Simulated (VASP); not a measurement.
# Cu2O (Cuprite): what each functional gives, and what it costs, part 5 of 6

How far up the ladder of functionals must one climb to get the gap of Cu2O (Cuprite) right? The start is a cell from a database of measured crystal structures.

VASP 6.6.1, plane waves and PAW; the level of theory is named at each step.

So far, least gap on mesh and path (eV): step 2 (bands, level LDA) 0.531; step 5 (bands, level r2SCAN) 0.752; step 6 (bands, level TB-mBJ) 0.788; step 7 (bands, level LAK) 0.919; step 9 (bands, level HSE06) 2.04.

## 10. Dielectric constant for the exchange share

This step: PBE; plane waves and PAW (Cu, O) (VASP 6.6.1).

The share of exact exchange of the next level is the inverse of the dielectric constant, which this PBE response run supplies.

Contents of INCAR:

```
SYSTEM = Cu2O
PREC = Accurate
ENCUT = 520
EDIFF = 1E-08
NELM = 100
ISMEAR = 0
SIGMA = 0.01
LREAL = .FALSE.
ALGO = Normal
GGA = PE
NBANDS = 34
LASPH = .TRUE.
LORBIT = 11
LWAVE = .FALSE.
LCHARG = .FALSE.
KPAR = 8
LEPSILON = .TRUE.
```

Contents of POSCAR:

```
Cu2O
1.0
    4.2685000000      0.0000000000      0.0000000000
    0.0000000000      4.2685000000      0.0000000000
    0.0000000000      0.0000000000      4.2685000000
Cu O
4 2
Direct
    0.2500000000      0.2500000000      0.2500000000
    0.2500000000      0.7500000000      0.7500000000
    0.7500000000      0.7500000000      0.2500000000
    0.7500000000      0.2500000000      0.7500000000
    0.0000000000      0.0000000000      0.0000000000
    0.5000000000      0.5000000000      0.5000000000
```

Contents of KPOINTS:

```
Automatic mesh
0
Gamma
10 10 10
0 0 0
```

PAW data sets: Cu and O (PBE family, release 64).

Run with:

```sh
> mpirun -np 8 vasp_std
```

Numbers of over 12 decimals in the logs are rounded to 6 here.

What it wrote:

```text
[banner, memory and clock lines left out]
running    8 mpi-ranks, on    1 nodes
 distrk:  each k-point on    1 cores,    8 groups
 distr:  one band on    1 cores,    1 groups

 POSCAR found type information on POSCAR CuO
 POSCAR found :  2 types and       6 ions
 [... a notice as in an earlier step ...]

 LDA part: xc-table for (Slater+PW92), standard interpolation
 POSCAR, INCAR and KPOINTS ok, starting setup
 FFT: planning ... GRIDC
 FFT: planning ... GRID_SOFT
 FFT: planning ... GRID
 WAVECAR not read
 entering main loop
       N       E                     dE             d eps       ncg     rms          rms(c)
DAV:   1     0.535030699042E+03    0.53503E+03   -0.25664E+04  3816   0.259E+03
DAV:   2     0.607076749998E+02   -0.47432E+03   -0.45989E+03  3826   0.473E+02
DAV:   3    -0.272298832471E+02   -0.87938E+02   -0.84512E+02  5344   0.225E+02
DAV:   4    -0.333101231478E+02   -0.60802E+01   -0.59890E+01  5754   0.652E+01
DAV:   5    -0.333806363509E+02   -0.70513E-01   -0.70419E-01  5302   0.879E+00    0.185E+01
DAV:   6    -0.304592039736E+02    0.29214E+01   -0.61835E+01  5178   0.145E+02    0.124E+01
DAV:   7    -0.271915313942E+02    0.32677E+01   -0.15068E+01  4960   0.939E+01    0.326E+00
DAV:   8    -0.272958651504E+02   -0.10433E+00   -0.18983E+00  4678   0.842E+00    0.163E+00
DAV:   9    -0.272734315980E+02    0.22434E-01   -0.10457E-01  5312   0.436E+00    0.648E-01
DAV:  10    -0.272671859726E+02    0.62456E-02   -0.43557E-02  5228   0.331E+00    0.297E-01
DAV:  11    -0.272659878737E+02    0.11981E-02   -0.88810E-03  6260   0.110E+00    0.844E-02
DAV:  12    -0.272658744202E+02    0.11345E-03   -0.11239E-03  5086   0.340E-01    0.235E-02
DAV:  13    -0.272658864890E+02   -0.12069E-04   -0.16846E-04  5044   0.173E-01    0.101E-02
DAV:  14    -0.272658850402E+02    0.14489E-05   -0.13204E-05  4720   0.759E-02    0.246E-03
DAV:  15    -0.272658850019E+02    0.38315E-07   -0.92589E-07  5564   0.159E-02    0.935E-04
DAV:  16    -0.272658850070E+02   -0.50904E-08   -0.13820E-07  4758   0.378E-03    0.169E-04
DAV:  17    -0.272658850349E+02   -0.27967E-07   -0.59398E-09  2168   0.157E-03    0.257E-04
DAV:  18    -0.272658850388E+02   -0.39154E-08   -0.88337E-09  2148   0.181E-03
   1 F= -.27265885E+02 E0= -.27265885E+02  d E =-.931309E-62
 Linear response reoptimize wavefunctions to high precision
DAV:   1    -0.272658850389E+02   -0.55479E-10   -0.16684E-09  2156   0.352E-04
DAV:   2    -0.272658850388E+02    0.53660E-10   -0.53556E-10  2088   0.257E-04
 Linear response G [H, r] |phi>, progress :
  Direction:   1
       N       E                     dE             d eps       ncg     rms
RMM:   1    -0.159507754060E+03   -0.15951E+03   -0.41413E+02  5505   0.376E+02
RMM:   2    -0.153337496685E+03    0.61703E+01   -0.24932E+01  4740   0.802E+01
RMM:   3    -0.157731803044E+03   -0.43943E+01   -0.19587E+01  5885   0.300E+01
RMM:   4    -0.158191728304E+03   -0.45993E+00   -0.14725E+00  5834   0.608E+00
RMM:   5    -0.158228180038E+03   -0.36452E-01   -0.16960E-01  6081   0.169E+00
RMM:   6    -0.158232297314E+03   -0.41173E-02   -0.22351E-02  6256   0.486E-01
RMM:   7    -0.158233232353E+03   -0.93504E-03   -0.38295E-03  6156   0.167E-01
RMM:   8    -0.158233351436E+03   -0.11908E-03   -0.67034E-04  6240   0.643E-02
RMM:   9    -0.158233376664E+03   -0.25227E-04   -0.16440E-04  6128   0.294E-02
RMM:  10    -0.158233382704E+03   -0.60400E-05   -0.10362E-04  6061   0.172E-02
RMM:  11    -0.158233384077E+03   -0.13735E-05   -0.95577E-05  5612   0.134E-02
RMM:  12    -0.158233384805E+03   -0.72818E-06   -0.98969E-05  4889   0.124E-02
RMM:  13    -0.158233385026E+03   -0.22035E-06   -0.10042E-04  4475   0.121E-02
RMM:  14    -0.158233384903E+03    0.12214E-06   -0.99064E-05  4367   0.120E-02
RMM:  15    -0.158233385041E+03   -0.13741E-06   -0.10038E-04  4341   0.120E-02
 Linear response G [H, r] |phi>, progress :
  Direction:   2
       N       E                     dE             d eps       ncg     rms
RMM:   1    -0.158612181933E+03   -0.15861E+03   -0.40029E+02  5673   0.375E+02
RMM:   2    -0.155802180595E+03    0.28100E+01   -0.24338E+01  4701   0.773E+01
RMM:   3    -0.159995602832E+03   -0.41934E+01   -0.19449E+01  5927   0.298E+01
RMM:   4    -0.160469723936E+03   -0.47412E+00   -0.14123E+00  5817   0.609E+00
RMM:   5    -0.160505949471E+03   -0.36226E-01   -0.16442E-01  6130   0.178E+00
RMM:   6    -0.160510029804E+03   -0.40803E-02   -0.22752E-02  6293   0.504E-01
RMM:   7    -0.160510996126E+03   -0.96632E-03   -0.38025E-03  6224   0.170E-01
RMM:   8    -0.160511116090E+03   -0.11996E-03   -0.66887E-04  6320   0.660E-02
RMM:   9    -0.160511144742E+03   -0.28653E-04   -0.13377E-04  6205   0.295E-02
RMM:  10    -0.160511150373E+03   -0.56304E-05   -0.57396E-05  6109   0.169E-02
RMM:  11    -0.160511151130E+03   -0.75690E-06   -0.38425E-05  5845   0.122E-02
RMM:  12    -0.160511151670E+03   -0.54071E-06   -0.39206E-05  5092   0.110E-02
RMM:  13    -0.160511151959E+03   -0.28867E-06   -0.41180E-05  4629   0.106E-02
RMM:  14    -0.160511151971E+03   -0.12060E-07   -0.41067E-05  4449   0.105E-02
RMM:  15    -0.160511151903E+03    0.68478E-07   -0.40337E-05  4394   0.105E-02
 Linear response G [H, r] |phi>, progress :
  Direction:   3
       N       E                     dE             d eps       ncg     rms
RMM:   1    -0.157494276937E+03   -0.15749E+03   -0.41307E+02  5501   0.369E+02
RMM:   2    -0.157241063123E+03    0.25321E+00   -0.27766E+01  4721   0.768E+01
RMM:   3    -0.160983440899E+03   -0.37424E+01   -0.16037E+01  5855   0.271E+01
RMM:   4    -0.161414010882E+03   -0.43057E+00   -0.11434E+00  5809   0.551E+00
RMM:   5    -0.161441358708E+03   -0.27348E-01   -0.13193E-01  6137   0.152E+00
RMM:   6    -0.161444579290E+03   -0.32206E-02   -0.14366E-02  6208   0.414E-01
RMM:   7    -0.161445142287E+03   -0.56300E-03   -0.28026E-03  6192   0.136E-01
RMM:   8    -0.161445227144E+03   -0.84857E-04   -0.44858E-04  6250   0.517E-02
RMM:   9    -0.161445244911E+03   -0.17767E-04   -0.21387E-04  6139   0.232E-02
RMM:  10    -0.161445254334E+03   -0.94233E-05   -0.22819E-04  6047   0.146E-02
RMM:  11    -0.161445242764E+03    0.11570E-04   -0.10119E-04  5598   0.113E-02
RMM:  12    -0.161445242538E+03    0.22683E-06   -0.96405E-05  4918   0.107E-02
RMM:  13    -0.161445246496E+03   -0.39589E-05   -0.13547E-04  4430   0.106E-02
RMM:  14    -0.161445246208E+03    0.28834E-06   -0.13247E-04  4286   0.105E-02
 Linear response to external field (no local field effect), progress :
  Direction:   1
       N       E                     dE             d eps       ncg     rms          rms(c)
RMM:   1    -0.646789077825E+00   -0.64679E+00   -0.22796E+00  4230   0.310E+01
[...]
Linear response to external field (no local field effect), progress :
  Direction:   2
       N       E                     dE             d eps       ncg     rms          rms(c)
RMM:   1    -0.742022555616E+00   -0.74202E+00   -0.27177E+00  4237   0.333E+01
RMM:   2    -0.154746108431E+01   -0.80544E+00    0.14809E+00  4588   0.741E+00
RMM:   3    -0.170187690547E+01   -0.15442E+00    0.39941E-01  5096   0.363E+00
RMM:   4    -0.175041581952E+01   -0.48539E-01    0.40011E-02  5568   0.146E+00
RMM:   5    -0.175806507587E+01   -0.76493E-02   -0.15031E-03  5874   0.652E-01
RMM:   6    -0.175953255831E+01   -0.14675E-02   -0.15962E-03  6004   0.215E-01
RMM:   7    -0.175967306905E+01   -0.14051E-03   -0.28043E-04  5971   0.652E-02
RMM:   8    -0.175968836010E+01   -0.15291E-04   -0.25510E-05  5759   0.194E-02
RMM:   9    -0.175969014558E+01   -0.17855E-05   -0.35152E-06  5658   0.598E-03
RMM:  10    -0.175969027238E+01   -0.12681E-06   -0.47007E-07  5487   0.203E-03
RMM:  11    -0.175969028995E+01   -0.17564E-07   -0.25534E-07  4763   0.101E-03
RMM:  12    -0.175969029099E+01   -0.10407E-08   -0.22279E-07  4019   0.732E-04
RMM:  13    -0.175969029814E+01   -0.71511E-08   -0.28803E-07  3432   0.681E-04
RMM:  14    -0.175969029601E+01    0.21334E-08   -0.26216E-07  3107   0.692E-04
RMM:  15    -0.175969029778E+01   -0.17730E-08   -0.27918E-07  3081   0.711E-04
 change of polarisation eV/A/(eV/A) component  2 :    -0.572     3.519    -0.263
 dielectric tensor                  component  2 :    -1.332     9.189    -0.612
 Linear response to external field (no local field effect), progress :
  Direction:   3
       N       E                     dE             d eps       ncg     rms          rms(c)
RMM:   1    -0.831272936855E+00   -0.83127E+00   -0.30879E+00  4247   0.334E+01
RMM:   2    -0.188066550343E+01   -0.10494E+01    0.22223E+00  4634   0.751E+00
RMM:   3    -0.210192232116E+01   -0.22126E+00    0.59197E-01  5091   0.356E+00
RMM:   4    -0.217044913726E+01   -0.68527E-01    0.55231E-02  5576   0.137E+00
RMM:   5    -0.217881730327E+01   -0.83682E-02    0.42074E-03  5844   0.604E-01
RMM:   6    -0.218057489764E+01   -0.17576E-02   -0.51884E-04  5969   0.206E-01
RMM:   7    -0.218078305509E+01   -0.20816E-03   -0.31279E-04  5917   0.728E-02
RMM:   8    -0.218081106200E+01   -0.28007E-04   -0.34375E-05  5676   0.208E-02
RMM:   9    -0.218081347844E+01   -0.24164E-05   -0.41955E-06  5456   0.590E-03
RMM:  10    -0.218081358260E+01   -0.10415E-06   -0.61096E-07  5120   0.198E-03
RMM:  11    -0.218081359851E+01   -0.15910E-07   -0.35160E-07  4459   0.104E-03
RMM:  12    -0.218081361023E+01   -0.11727E-07   -0.43044E-07  3792   0.782E-04
RMM:  13    -0.218081361310E+01   -0.28677E-08   -0.44460E-07  3320   0.743E-04
RMM:  14    -0.218081361470E+01   -0.16033E-08   -0.45916E-07  3018   0.750E-04
RMM:  15    -0.218081361484E+01   -0.13230E-09   -0.45818E-07  3006   0.765E-04
 change of polarisation eV/A/(eV/A) component  3 :    -0.266    -0.263     4.362
 dielectric tensor                  component  3 :    -0.620    -0.612    11.148
 Linear response to external field, progress :
  Direction:   1
       N       E                     dE             d eps       ncg     rms          rms(c)
RMM:   1    -0.740025680400E+00   -0.74003E+00   -0.26950E+00  9444   0.326E+01
RMM:   2    -0.156608576256E+01   -0.82606E+00    0.15475E+00 10466   0.711E+00    0.147E+00
RMM:   3    -0.169034136927E+01   -0.12426E+00    0.39502E-01 10895   0.361E+00    0.851E-01
RMM:   4    -0.177951378473E+01   -0.89172E-01   -0.36269E-02 12372   0.218E+00    0.108E-01
RMM:   5    -0.178264769119E+01   -0.31339E-02   -0.49035E-04 12454   0.855E-01    0.756E-02
RMM:   6    -0.178597437647E+01   -0.33267E-02   -0.11354E-03 11699   0.384E-01    0.352E-02
RMM:   7    -0.178826917545E+01   -0.22948E-02   -0.33925E-04 11684   0.196E-01    0.883E-03
RMM:   8    -0.178833663896E+01   -0.67464E-04   -0.18341E-04 13800   0.816E-02    0.590E-03
RMM:   9    -0.178866328957E+01   -0.32665E-03   -0.17548E-05 13723   0.210E-02    0.260E-03
RMM:  10    -0.178847993780E+01    0.18335E-03   -0.22522E-06 13612   0.930E-03    0.115E-03
RMM:  11    -0.178850900804E+01   -0.29070E-04   -0.56156E-07 13973   0.275E-03    0.591E-04
RMM:  12    -0.178853205690E+01   -0.23049E-04   -0.51393E-07 12950   0.156E-03    0.870E-05
RMM:  13    -0.178853634924E+01   -0.42923E-05   -0.46167E-07 14327   0.995E-04    0.324E-05
RMM:  14    -0.178853668905E+01   -0.33982E-06   -0.44279E-07 11920   0.790E-04    0.155E-05
RMM:  15    -0.178853721928E+01   -0.53023E-06   -0.45092E-07 10567   0.766E-04    0.969E-06
 change of polarisation eV/A/(eV/A) component  1 :     3.434    -0.403    -0.314
 dielectric tensor                  component  1 :     8.989    -0.938    -0.731
 Linear response to external field, progress :
  Direction:   2
       N       E                     dE             d eps       ncg     rms          rms(c)
RMM:   1    -0.740020613727E+00   -0.74002E+00   -0.26950E+00  9444   0.326E+01
RMM:   2    -0.156606060692E+01   -0.82604E+00    0.15478E+00 10472   0.712E+00    0.147E+00
RMM:   3    -0.169040693815E+01   -0.12435E+00    0.39437E-01 10895   0.361E+00    0.851E-01
RMM:   4    -0.177951640410E+01   -0.89109E-01   -0.36245E-02 12374   0.218E+00    0.108E-01
RMM:   5    -0.178264437323E+01   -0.31280E-02   -0.44603E-04 12465   0.856E-01    0.755E-02
RMM:   6    -0.178598173519E+01   -0.33374E-02   -0.11743E-03 11693   0.386E-01    0.352E-02
RMM:   7    -0.178826791537E+01   -0.22862E-02   -0.33954E-04 11687   0.196E-01    0.892E-03
RMM:   8    -0.178833285462E+01   -0.64939E-04   -0.18349E-04 13800   0.817E-02    0.598E-03
RMM:   9    -0.178866566200E+01   -0.33281E-03   -0.17695E-05 13679   0.212E-02    0.261E-03
RMM:  10    -0.178847994605E+01    0.18572E-03   -0.22165E-06 13575   0.942E-03    0.116E-03
RMM:  11    -0.178850864311E+01   -0.28697E-04   -0.53499E-07 13950   0.279E-03    0.610E-04
RMM:  12    -0.178853259342E+01   -0.23950E-04   -0.48821E-07 12963   0.160E-03    0.835E-05
RMM:  13    -0.178853681936E+01   -0.42259E-05   -0.43331E-07 14320   0.100E-03    0.328E-05
RMM:  14    -0.178853704368E+01   -0.22432E-06   -0.42039E-07 11931   0.790E-04    0.147E-05
RMM:  15    -0.178853749839E+01   -0.45471E-06   -0.42331E-07 10259   0.763E-04    0.961E-06
 change of polarisation eV/A/(eV/A) component  2 :    -0.403     3.434    -0.314
 dielectric tensor                  component  2 :    -0.937     8.989    -0.732
 Linear response to external field, progress :
  Direction:   3
       N       E                     dE             d eps       ncg     rms          rms(c)
RMM:   1    -0.740038281723E+00   -0.74004E+00   -0.26952E+00  9445   0.326E+01
RMM:   2    -0.156613087302E+01   -0.82609E+00    0.15470E+00 10470   0.711E+00    0.147E+00
RMM:   3    -0.169036210745E+01   -0.12423E+00    0.39478E-01 10901   0.360E+00    0.851E-01
RMM:   4    -0.177951300870E+01   -0.89151E-01   -0.36264E-02 12362   0.218E+00    0.108E-01
RMM:   5    -0.178264434948E+01   -0.31313E-02   -0.45713E-04 12449   0.854E-01    0.755E-02
RMM:   6    -0.178597810323E+01   -0.33338E-02   -0.11233E-03 11692   0.384E-01    0.351E-02
RMM:   7    -0.178826956287E+01   -0.22915E-02   -0.33585E-04 11686   0.196E-01    0.883E-03
RMM:   8    -0.178833630829E+01   -0.66745E-04   -0.18554E-04 13794   0.817E-02    0.590E-03
RMM:   9    -0.178866539997E+01   -0.32909E-03   -0.17468E-05 13692   0.211E-02    0.261E-03
RMM:  10    -0.178848005115E+01    0.18535E-03   -0.22811E-06 13585   0.934E-03    0.116E-03
RMM:  11    -0.178850873898E+01   -0.28688E-04   -0.57362E-07 13955   0.276E-03    0.598E-04
RMM:  12    -0.178853222413E+01   -0.23485E-04   -0.48995E-07 12906   0.157E-03    0.875E-05
RMM:  13    -0.178853666579E+01   -0.44417E-05   -0.43831E-07 14312   0.100E-03    0.323E-05
RMM:  14    -0.178853687802E+01   -0.21222E-06   -0.44233E-07 11982   0.789E-04    0.155E-05
RMM:  15    -0.178853740295E+01   -0.52493E-06   -0.44253E-07 10537   0.764E-04    0.984E-06
 change of polarisation eV/A/(eV/A) component  3 :    -0.333    -0.384     3.434
 dielectric tensor                  component  3 :    -0.775    -0.894     8.989
 Born effective charges drift removed
```

Run time: 1.8 min. Hardware: 8 MPI ranks of Intel Xeon 6975P-C (Granite Rapids), shared host; peak memory 6.5 GiB.

OUTCAR, selected parts (step 10):

```text
   k-points           NKPTS =     56   k-points in BZ     NKDIM =     56   number of bands    NBANDS=     34

   NELECT =      56.0000    total number of electrons

  Total        1.5777958      1.5777958      1.5777958     -0.0000000      0.0000000     -0.0000000
  in kB       32.5039038     32.5039038     32.5039038     -0.0000000      0.0000000     -0.0000000
  external PRESSURE =      32.5039038 kB  Pullay stress =       0.0000000 kB

 POSITION                                       TOTAL-FORCE (eV/Angst)
 -----------------------------------------------------------------------------------
      1.06713      1.06713      1.06713         0.000000     -0.000000     -0.000000
      1.06713      3.20138      3.20138        -0.000000      0.000000     -0.000000
      3.20138      3.20138      1.06713         0.000000     -0.000000      0.000000
      3.20138      1.06713      3.20138         0.000000      0.000000      0.000000
      0.00000      0.00000      0.00000        -0.000000      0.000000      0.000000
      2.13425      2.13425      2.13425        -0.000000      0.000000      0.000000
 -----------------------------------------------------------------------------------
    total drift:                               -0.000000      0.000000      0.000000

 MACROSCOPIC STATIC DIELECTRIC TENSOR (including local field effects in DFT)
 ------------------------------------------------------
           8.989092    -0.000000     0.000000
          -0.000000     8.989092    -0.000000
           0.000000     0.000000     8.989092
 ------------------------------------------------------

 PIEZOELECTRIC TENSOR (including local field effects)  for field in x, y, z        (C/m^2)
          XX          YY          ZZ          XY          YZ          ZX
  --------------------------------------------------------------------------------
  x    -0.00000    -0.00000    -0.00000     0.00000    -0.00000     0.00000
  y    -0.00000    -0.00000     0.00000     0.00000     0.00000    -0.00000
  z     0.00000     0.00000    -0.00000    -0.00000     0.00000     0.00000

 BORN EFFECTIVE CHARGES (including local field effects) (in |e|, cummulative output)
 ---------------------------------------------------------------------------------
 ion    1
    1     0.82677     0.40914     0.40914
    2     0.40914     0.82677     0.40914
    3     0.40914     0.40914     0.82677
 ion    2
    1     0.82677    -0.40914    -0.40914
    2    -0.40914     0.82677     0.40914
    3    -0.40914     0.40914     0.82677
 ion    3
    1     0.82677     0.40914    -0.40914
    2     0.40914     0.82677    -0.40914
    3    -0.40914    -0.40914     0.82677
 ion    4
    1     0.82677    -0.40914     0.40914
    2    -0.40914     0.82677    -0.40914
    3     0.40914    -0.40914     0.82677
 ion    5
    1    -1.65355     0.00000     0.00000
    2     0.00000    -1.65355     0.00000
    3     0.00000    -0.00000    -1.65355
 ion    6
    1    -1.65355    -0.00000     0.00000
    2     0.00000    -1.65355    -0.00000
    3     0.00000    -0.00000    -1.65355

[... 7 parts as in an earlier step ...]

[... 3 further parts left out ...]
```

Energies printed during the response cycles are not total energies of the cell. With a direct gap this small, the dielectric response converges slowly with the mesh, so tensor and charges are uncertain; a mesh that holds the point of the least gap tends to give too large a tensor. At this level the cell is under a pressure of 3.3 GPa, so at these settings it is away from equilibrium.

Numbers from this step:

| Item | Value |
| --- | --- |
| bands | 34 |
| irreducible k-points | 56 |
| Fermi energy | 4.821 eV |
| pressure | 3.250 GPa |
| gap on the k-mesh | 0.5254 eV |
| least direct gap on the k-mesh | 0.5254 eV |

Electronic dielectric tensor with local fields:

```
8.99 0.00 0.00
0.00 8.99 0.00
0.00 0.00 8.99
```

Born effective charge (e), principal values of the symmetric part by kind of site:

```csv
atom,atoms with these values,low,middle,high,mean
Cu1,4,0.42,0.42,1.65,0.83
O5,2,-1.65,-1.65,-1.65,-1.65
```

In full for O5:

```
-1.65  0.00  0.00
 0.00 -1.65  0.00
 0.00  0.00 -1.65
```

The Born charges sum to zero; the printed set may have that rule imposed, so this is no test.

(Part 5 of 6 ends here.)

[Lines on the potential files, build, host, timing and source positions are cut from VASP's logs without a mark.]

[Logs are printed without paths, hosts, clocks, repeated set-up lines and the standing remarks that a program may print on its own settings, such as how far it seeks lower states.]

[Hosts, paths, dates, database ids (printed as entryN), source tags and the programs' standing remarks are cut or masked in the printed files.]

[A measured line is paired with the nearest computed mode of its activity, which favours agreement.]

[In band tables of VASP the shares of atoms and orbitals are scaled to a sum of 1 inside the atoms' spheres.]
